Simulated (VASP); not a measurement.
# La8Al7GaO24 (Pm-3m) in VASP: electric field gradients with r2SCAN

Aim: the electric field gradients of La8Al7GaO24 with r2SCAN.

Everything below comes from runs of VASP 6.6.1. Logs are shortened: lines on timing, memory, paths and dates and some standing lists are left out, and cuts for length are marked.

## Step 1: The cell of the first run

Symmetry: Pm-3m, No. 221, cubic system. The conventional cell has a = 7.652 Å, b = 7.652 Å, c = 7.652 Å, α = 90.00°, β = 90.00°, γ = 90.00°. La (site symmetry 3m) has 12 O at 2.70 to 2.71 Å and 7 Al at 3.31 Å and 1 Ga at 3.32 Å within 3.6 Å. Within 2.5 Å of Al (site symmetry 4/mmm) lie 6 O at 1.87 to 1.92 Å. Al (site symmetry 4/mmm) has 6 O at 1.91 Å within 2.5 Å. Al (site symmetry m-3m) has 6 O at 1.91 Å within 2.5 Å. Within 2.6 Å of Ga (site symmetry m-3m) lie 6 O at 1.96 Å. Within 2.5 Å of O (site symmetry 4mm) lie 1 Al at 1.87 Å and 1 Ga at 1.96 Å. O (site symmetry mm2) has 2 Al at 1.91 to 1.92 Å within 2.5 Å. O (site symmetry 4mm) has 2 Al at 1.91 Å within 2.5 Å.

## Step 2: Electric field gradients, r2SCAN

Input file POSCAR:

```
La8Al7GaO24
1.0
    7.6521480000      0.0000000000      0.0000000000
    0.0000000000      7.6521480000      0.0000000000
    0.0000000000      0.0000000000      7.6521480000
La Al Ga O
8 7 1 24
Direct
    0.2502500000      0.2502500000      0.2502500000
    0.2502500000      0.2502500000      0.7497500000
    0.2502500000      0.7497500000      0.2502500000
    0.2502500000      0.7497500000      0.7497500000
    0.7497500000      0.2502500000      0.2502500000
    0.7497500000      0.2502500000      0.7497500000
    0.7497500000      0.7497500000      0.2502500000
    0.7497500000      0.7497500000      0.7497500000
    0.0000000000      0.0000000000      0.5000000000
    0.0000000000      0.5000000000      0.0000000000
    0.0000000000      0.5000000000      0.5000000000
    0.5000000000      0.0000000000      0.0000000000
    0.5000000000      0.0000000000      0.5000000000
    0.5000000000      0.5000000000      0.0000000000
    0.5000000000      0.5000000000      0.5000000000
    0.0000000000      0.0000000000      0.0000000000
    0.0000000000      0.2556880000      0.0000000000
    0.0000000000      0.2503680000      0.5000000000
    0.0000000000      0.7443120000      0.0000000000
    0.0000000000      0.7496320000      0.5000000000
    0.5000000000      0.2503680000      0.0000000000
    0.5000000000      0.2500990000      0.5000000000
    0.5000000000      0.7496320000      0.0000000000
    0.5000000000      0.7499010000      0.5000000000
    0.0000000000      0.0000000000      0.2556880000
    0.0000000000      0.0000000000      0.7443120000
    0.0000000000      0.5000000000      0.2503680000
    0.0000000000      0.5000000000      0.7496320000
    0.5000000000      0.0000000000      0.2503680000
    0.5000000000      0.0000000000      0.7496320000
    0.5000000000      0.5000000000      0.2500990000
    0.5000000000      0.5000000000      0.7499010000
    0.2556880000      0.0000000000      0.0000000000
    0.2503680000      0.0000000000      0.5000000000
    0.2503680000      0.5000000000      0.0000000000
    0.2500990000      0.5000000000      0.5000000000
    0.7443120000      0.0000000000      0.0000000000
    0.7496320000      0.0000000000      0.5000000000
    0.7496320000      0.5000000000      0.0000000000
    0.7499010000      0.5000000000      0.5000000000
```

Input file INCAR.step1:

```
ALGO = Normal
EDIFF = 1E-4
ENCUT = 520
GGA = PE
ISMEAR = -1
LASPH = T
LCHARG = F
LREAL = Auto
LWAVE = T
NBANDS = 159
NELM = 100
PREC = Accurate
SIGMA = 0.02
```

Input file INCAR.step2:

```
ALGO = Normal
EDIFF = 1E-8
ENCUT = 520
ISIF = 2
ISMEAR = -1
ISTART = 1
LASPH = T
LCHARG = F
LEFG = T
LMIXTAU = T
LREAL = Auto
LWAVE = F
METAGGA = R2SCAN
NBANDS = 159
NELM = 100
PREC = Accurate
SIGMA = 0.02
```

Input file KPOINTS:

```
k-points
0
Gamma
  3 3 3
```

Potentials or basis: VASP PAW PBE potentials, release 64 (La, Al, Ga_d, O).

The run is started by

```
cat potpaw_PBE.64/La/POTCAR potpaw_PBE.64/Al/POTCAR potpaw_PBE.64/Ga_d/POTCAR potpaw_PBE.64/O/POTCAR > POTCAR
cp INCAR.step1 INCAR
mpirun -np 1 vasp_std > vasp.out
cp INCAR.step2 INCAR
mpirun -np 1 vasp_std > vasp.out
```

OUTCAR:

```text
EDIFF = 1E-8
   ENCUT = 520
   ISIF = 2
   ISMEAR = -1
   ISTART = 1
   LASPH = T
   LREAL = Auto
   METAGGA = R2SCAN
   NELM = 100
   PREC = Accurate

 ion  position               nearest neighbor table
   1  0.250  0.250  0.250-  22 2.70  31 2.70  36 2.70  27 2.71  29 2.71  21 2.71  34 2.71  35 2.71
                            18 2.71  25 2.71  17 2.71  33 2.71  15 3.31  13 3.31  14 3.31  11 3.31
   2  0.250  0.250  0.750-  22 2.70  32 2.70  36 2.70  28 2.71  30 2.71  21 2.71  34 2.71  35 2.71
                            18 2.71  26 2.71  17 2.71  33 2.71  15 3.31  13 3.31  14 3.31  11 3.31
   3  0.250  0.750  0.250-  24 2.70  31 2.70  36 2.70  27 2.71  29 2.71  23 2.71  34 2.71  35 2.71
                            20 2.71  25 2.71  19 2.71  33 2.71  15 3.31  13 3.31  14 3.31  11 3.31
   4  0.250  0.750  0.750-  24 2.70  32 2.70  36 2.70  28 2.71  30 2.71  23 2.71  34 2.71  35 2.71
                            20 2.71  26 2.71  19 2.71  33 2.71  15 3.31  13 3.31  14 3.31  11 3.31
   5  0.750  0.250  0.250-  22 2.70  31 2.70  40 2.70  27 2.71  29 2.71  21 2.71  38 2.71  39 2.71
                            18 2.71  25 2.71  17 2.71  37 2.71  15 3.31  13 3.31  14 3.31  11 3.31
   6  0.750  0.250  0.750-  22 2.70  32 2.70  40 2.70  28 2.71  30 2.71  21 2.71  38 2.71  39 2.71
                            18 2.71  26 2.71  17 2.71  37 2.71  15 3.31  13 3.31  14 3.31  11 3.31
   7  0.750  0.750  0.250-  24 2.70  31 2.70  40 2.70  27 2.71  29 2.71  23 2.71  38 2.71  39 2.71
                            20 2.71  25 2.71  19 2.71  37 2.71  15 3.31  13 3.31  14 3.31  11 3.31
   8  0.750  0.750  0.750-  24 2.70  32 2.70  40 2.70  28 2.71  30 2.71  23 2.71  38 2.71  39 2.71
                            20 2.71  26 2.71  19 2.71  37 2.71  15 3.31  13 3.31  14 3.31  11 3.31
   9  0.000  0.000  0.500-  25 1.87  26 1.87  18 1.92  20 1.92  34 1.92  38 1.92   7 3.31   8 3.31
[... 36 lines left out ...]
  39  0.750  0.500  0.000-  14 1.91  10 1.92   7 2.71   8 2.71   5 2.71   6 2.71
  40  0.750  0.500  0.500-  15 1.91  11 1.91   7 2.70   8 2.70   5 2.70   6 2.70

  LATTYP: Found a simple cubic cell.
 ALAT       =     7.6521480000

  Lattice vectors:

 A1 = (   7.6521480000,   0.0000000000,   0.0000000000)
 A2 = (   0.0000000000,   7.6521480000,   0.0000000000)
 A3 = (   0.0000000000,   0.0000000000,   7.6521480000)

Analysis of symmetry for initial positions (statically):
=====================================================================
 Subroutine PRICEL returns:
 Original cell was already a primitive cell.

 Routine SETGRP: Setting up the symmetry group for a
 simple cubic supercell.

 Subroutine GETGRP returns: Found 48 space group operations
 (whereof 48 operations were pure point group operations)
 out of a pool of 48 trial point group operations.

The static configuration has the point symmetry O_h .

Analysis of symmetry for dynamics (positions and initial velocities):
=====================================================================
 Subroutine PRICEL returns:
 Original cell was already a primitive cell.

 Routine SETGRP: Setting up the symmetry group for a
 simple cubic supercell.

 Subroutine GETGRP returns: Found 48 space group operations
 (whereof 48 operations were pure point group operations)
 out of a pool of 48 trial point group operations.

The dynamic configuration has the point symmetry O_h .

 Subroutine INISYM returns: Found 48 space group operations
 (whereof 48 operations are pure point group operations),
 and found     1 'primitive' translations

----------------------------------------------------------------------------------------

                                     Primitive cell

  volume of cell :     448.0743

  direct lattice vectors                    reciprocal lattice vectors
     7.652148000  0.000000000  0.000000000     0.130682261  0.000000000  0.000000000
     0.000000000  7.652148000  0.000000000     0.000000000  0.130682261  0.000000000
     0.000000000  0.000000000  7.652148000     0.000000000  0.000000000  0.130682261

  length of vectors
     7.652148000  7.652148000  7.652148000     0.130682261  0.130682261  0.130682261

  position of ions in fractional coordinates (direct lattice)
     0.250250000  0.250250000  0.250250000
     0.250250000  0.250250000  0.749750000
     0.250250000  0.749750000  0.250250000
     0.250250000  0.749750000  0.749750000
     0.749750000  0.250250000  0.250250000
     0.749750000  0.250250000  0.749750000
[... 32 lines left out ...]
     0.749632000  0.500000000  0.000000000
     0.749901000  0.500000000  0.500000000

  ion indices of the primitive-cell ions
   primitive index   ion index
                 1           1
                 2           2
                 3           3
                 4           4
[... 107 lines left out ...]
     AMIX_MAG =   1.60;   BMIX_MAG =  1.00
  volume/ion in A,a.u.               =      11.20        75.59
  Fermi-wavevector in a.u.,A,eV,Ry     =   1.375895  2.600065 25.757020  1.893088
  Thomas-Fermi vector in A             =   2.501189
   LORBIT       =      0    0 simple, 1 ext, 2 COOP (PROOUT), +10 PAW based schemes
   METAGGA = R2SCAN    functional components
   LHFCALC =     F    Hartree Fock is set to
   AEXX    =    0.0000 exact exchange contribution
   IVDW    =     0    specifies the selected vdW correction
   LEPSILON=     F    determine dielectric tensor
   LRPA    =     F    only Hartree local field effects (RPA)
 non-spin polarized calculation
  energy-cutoff  :      520.00
  volume of cell :      448.07
 maximum number of plane-waves:     12091
 NGX is ok and might be reduce to    60
   NGX = 29   NGY = 29   NGZ = 29

 number of electron     266.0000163 magnetization

 Free energy of the ion-electron system (eV)
  ---------------------------------------------------
  ext. energy  EPLUGINS =         0.00000000
  ---------------------------------------------------
  free energy    TOTEN  =      -582.47409420 eV

  energy without entropy =     -582.47409420  energy(sigma->0) =     -582.47409420

 E-fermi :   7.9711     XC(G=0): -12.3250

 val. band max:        7.4452203484   @ k =   0.0000   0.0000   0.0000
 cond. band min:      11.3743618340   @ k =   0.0000   0.0000   0.0000
 fundamental gap:      3.9291414856
 Fermi energy:         7.9710564533

 k-point     1 :       0.0000    0.0000    0.0000
  band No.  band energies     occupation
      1     -24.0696      2.00000
      2     -23.9847      2.00000
      3     -23.9847      2.00000
      4     -23.9847      2.00000
      5     -23.9141      2.00000
      6     -23.9141      2.00000
[... 581 lines left out ...]
    144      12.3182      0.00000
    145      12.3419      0.00000
 [bands above 145 left out]

------------------------ aborting loop because EDIFF is reached ----------------------------------------

  FORCE on cell =-STRESS in cart. coord.  units (eV):
  Direction    XX          YY          ZZ          XY          YZ          ZX
  --------------------------------------------------------------------------------------
  -------------------------------------------------------------------------------------
  Total      -13.3894708    -13.3894708    -13.3894708     -0.0000000     -0.0000000      0.0000000
  in kB      -47.8766674    -47.8766674    -47.8766674     -0.0000000     -0.0000000      0.0000000
  external PRESSURE =     -47.8766674 kB  Pullay stress =       0.0000000 kB

 VOLUME and BASIS-vectors are now :
 -----------------------------------------------------------------------------
  energy-cutoff  :      520.00
  volume of cell :      448.07
      direct lattice vectors                 reciprocal lattice vectors
     7.652148000  0.000000000  0.000000000     0.130682261  0.000000000  0.000000000
     0.000000000  7.652148000  0.000000000     0.000000000  0.130682261  0.000000000
     0.000000000  0.000000000  7.652148000     0.000000000  0.000000000  0.130682261

 POSITION                                       TOTAL-FORCE (eV/Angst)
 -----------------------------------------------------------------------------------
      1.91495      1.91495      1.91495         0.060561      0.060561      0.060561
      1.91495      1.91495      5.73720         0.060561      0.060561     -0.060561
      1.91495      5.73720      1.91495         0.060561     -0.060561      0.060561
      1.91495      5.73720      5.73720         0.060561     -0.060561     -0.060561
      5.73720      1.91495      1.91495        -0.060561      0.060561      0.060561
      5.73720      1.91495      5.73720        -0.060561      0.060561     -0.060561
[... 32 lines left out ...]
      5.73630      3.82607      0.00000        -0.043098      0.000000     -0.000000
      5.73835      3.82607      3.82607        -0.028477      0.000000      0.000000
 -----------------------------------------------------------------------------------
    total drift:                               -0.000000      0.000000     -0.000000

  FREE ENERGIE OF THE ION-ELECTRON SYSTEM (eV)
  ---------------------------------------------------
  free  energy   TOTEN  =      -582.4740942002 eV

  energy  without entropy=     -582.4740942002  energy(sigma->0) =     -582.47409420

 Electric field gradients (V/A^2)
---------------------------------------------------------------------
 ion       V_xx      V_yy      V_zz      V_xy      V_xz      V_yz
---------------------------------------------------------------------
   1      -0.000    -0.000     0.000     4.209     4.209     4.209
   2      -0.000     0.000    -0.000     4.209    -4.209    -4.209
   3       0.000    -0.000     0.000    -4.209     4.209    -4.209
   4       0.000    -0.000     0.000    -4.209    -4.209     4.209
   5       0.000    -0.000     0.000    -4.209    -4.209     4.209
   6      -0.000    -0.000     0.000    -4.209     4.209    -4.209
[... 32 lines left out ...]
  39      16.269    -9.185    -7.084     0.000     0.000    -0.000
  40      17.104    -8.552    -8.552     0.000     0.000     0.000
---------------------------------------------------------------------

 Electric field gradients after diagonalization (V/A^2)
 (convention: |V_zz| > |V_xx| > |V_yy|)
----------------------------------------------------------------------
 ion       V_xx      V_yy      V_zz     asymmetry (V_yy - V_xx)/ V_zz
----------------------------------------------------------------------
   1      -4.209    -4.209     8.419       0.000
   2      -4.209    -4.209     8.419       0.000
   3      -4.209    -4.209     8.419       0.000
   4      -4.209    -4.209     8.419       0.000
   5      -4.209    -4.209     8.419       0.000
   6      -4.209    -4.209     8.419       0.000
[... 32 lines left out ...]
  39      -9.185    -7.084    16.269       0.129
  40      -8.552    -8.552    17.104       0.000
----------------------------------------------------------------------

           NMR quadrupolar parameters

 Cq : quadrupolar parameter    Cq=e*Q*V_zz/h
 eta: asymmetry parameters     (V_yy - V_xx)/ V_zz
 Q  : nuclear electric quadrupole moment in mb (millibarn)
----------------------------------------------------------------------
 ion       Cq(MHz)       eta       Q (mb)
----------------------------------------------------------------------
   1       0.020       0.000       1.000
   2       0.020       0.000       1.000
   3       0.020       0.000       1.000
   4       0.020       0.000       1.000
   5       0.020       0.000       1.000
   6       0.020       0.000       1.000
[... 32 lines left out ...]
  39       0.039       0.129       1.000
  40       0.041       0.000       1.000
----------------------------------------------------------------------
```

Run time: 36 min. Hardware: 1 thread of Intel Xeon Platinum 8488C (Sapphire Rapids), shared host; peak memory 0.71 GiB.

What came out:

```yaml
Free_energy: -582.4741 eV
Pressure: -4.8 GPa
Largest_force: 0.105 eV/Å
Band_gap_on_the_k_mesh: 3.93 eV
Largest_electric_field_gradient_by_atom: La +8.4; Al -8.5, +1.2, +0.0 (each value once); Ga -0.0; O +30.4, +16.3, +17.1 (each value once) V/Å²
```

Forces on the atoms (eV/Å):
```
La   0.061  0.061  0.061
La   0.061  0.061 -0.061
La   0.061 -0.061  0.061
La   0.061 -0.061 -0.061
La  -0.061  0.061  0.061
La  -0.061  0.061 -0.061
La  -0.061 -0.061  0.061
La  -0.061 -0.061 -0.061
Al   0.000  0.000  0.000
Al   0.000  0.000  0.000
Al   0.000  0.000  0.000
Al   0.000  0.000  0.000
Al   0.000  0.000  0.000
Al   0.000  0.000  0.000
Al   0.000  0.000  0.000
Ga   0.000  0.000  0.000
O    0.000 -0.048  0.000
O    0.000  0.043  0.000
O    0.000  0.048  0.000
O    0.000 -0.043  0.000
O    0.000  0.043  0.000
O    0.000  0.028  0.000
O    0.000 -0.043  0.000
O    0.000 -0.028  0.000
O    0.000  0.000 -0.048
O    0.000  0.000  0.048
O    0.000  0.000  0.043
O    0.000  0.000 -0.043
O    0.000  0.000  0.043
O    0.000  0.000 -0.043
O    0.000  0.000  0.028
O    0.000  0.000 -0.028
O   -0.048  0.000  0.000
O    0.043  0.000  0.000
O    0.043  0.000  0.000
O    0.028  0.000  0.000
O    0.048  0.000  0.000
O   -0.043  0.000  0.000
O   -0.043  0.000  0.000
O   -0.028  0.000  0.000
```

Levels at points of the mesh, in eV from the valence-band top:
| k point | band 130 | band 131 | band 132 | band 133 | band 134 | band 135 | band 136 | band 137 |
| --- | --- | --- | --- | --- | --- | --- | --- | --- |
| (0.00, 0.00, 0.00) | -0.05 | 0.00 | 0.00 | 0.00 | 3.93 | 3.93 | 4.80 | 4.80 |

Electric field gradients, principal values (V/Å²):
| atom | least | middle | greatest (by size) |
| --- | --- | --- | --- |
| 1 La | -4.209 | -4.209 | 8.419 |
| 2 La | -4.209 | -4.209 | 8.419 |
| 3 La | -4.209 | -4.209 | 8.419 |
| 4 La | -4.209 | -4.209 | 8.419 |
| 5 La | -4.209 | -4.209 | 8.419 |
| 6 La | -4.209 | -4.209 | 8.419 |
| 7 La | -4.209 | -4.209 | 8.419 |
| 8 La | -4.209 | -4.209 | 8.419 |
| 9 Al | 4.248 | 4.248 | -8.495 |
| 10 Al | 4.248 | 4.248 | -8.495 |
| 11 Al | -0.595 | -0.595 | 1.190 |
| 12 Al | 4.248 | 4.248 | -8.495 |
| 13 Al | -0.595 | -0.595 | 1.190 |
| 14 Al | -0.595 | -0.595 | 1.190 |
| 15 Al | 0.000 | 0.000 | 0.000 |
| 16 Ga | 0.000 | 0.000 | 0.000 |
| 17 O | -15.225 | -15.225 | 30.450 |
| 18 O | -7.084 | -9.185 | 16.269 |
| 19 O | -15.225 | -15.225 | 30.450 |
| 20 O | -7.084 | -9.185 | 16.269 |
| 21 O | -7.084 | -9.185 | 16.269 |
| 22 O | -8.552 | -8.552 | 17.104 |
| 23 O | -7.084 | -9.185 | 16.269 |
| 24 O | -8.552 | -8.552 | 17.104 |
| 25 O | -15.225 | -15.225 | 30.450 |
| 26 O | -15.225 | -15.225 | 30.450 |
| 27 O | -7.084 | -9.185 | 16.269 |
| 28 O | -7.084 | -9.185 | 16.269 |
| 29 O | -7.084 | -9.185 | 16.269 |
| 30 O | -7.084 | -9.185 | 16.269 |
| 31 O | -8.552 | -8.552 | 17.104 |
| 32 O | -8.552 | -8.552 | 17.104 |
| 33 O | -15.225 | -15.225 | 30.450 |
| 34 O | -7.084 | -9.185 | 16.269 |
| 35 O | -7.084 | -9.185 | 16.269 |
| 36 O | -8.552 | -8.552 | 17.104 |
| 37 O | -15.225 | -15.225 | 30.450 |
| 38 O | -7.084 | -9.185 | 16.269 |
| 39 O | -7.084 | -9.185 | 16.269 |
| 40 O | -8.552 | -8.552 | 17.104 |

Caveat: the cell stands under tension; without QUAD_EFG the Cq values of the log hold for a quadrupole moment of 1 mb, not for the nuclei; the PAW data sets were made with another functional, which shifts forces and pressure a little; spin-orbit coupling is left out, which moves the levels of the heavy elements; an odd mesh through Γ misses points on the zone boundary, where band edges can lie.
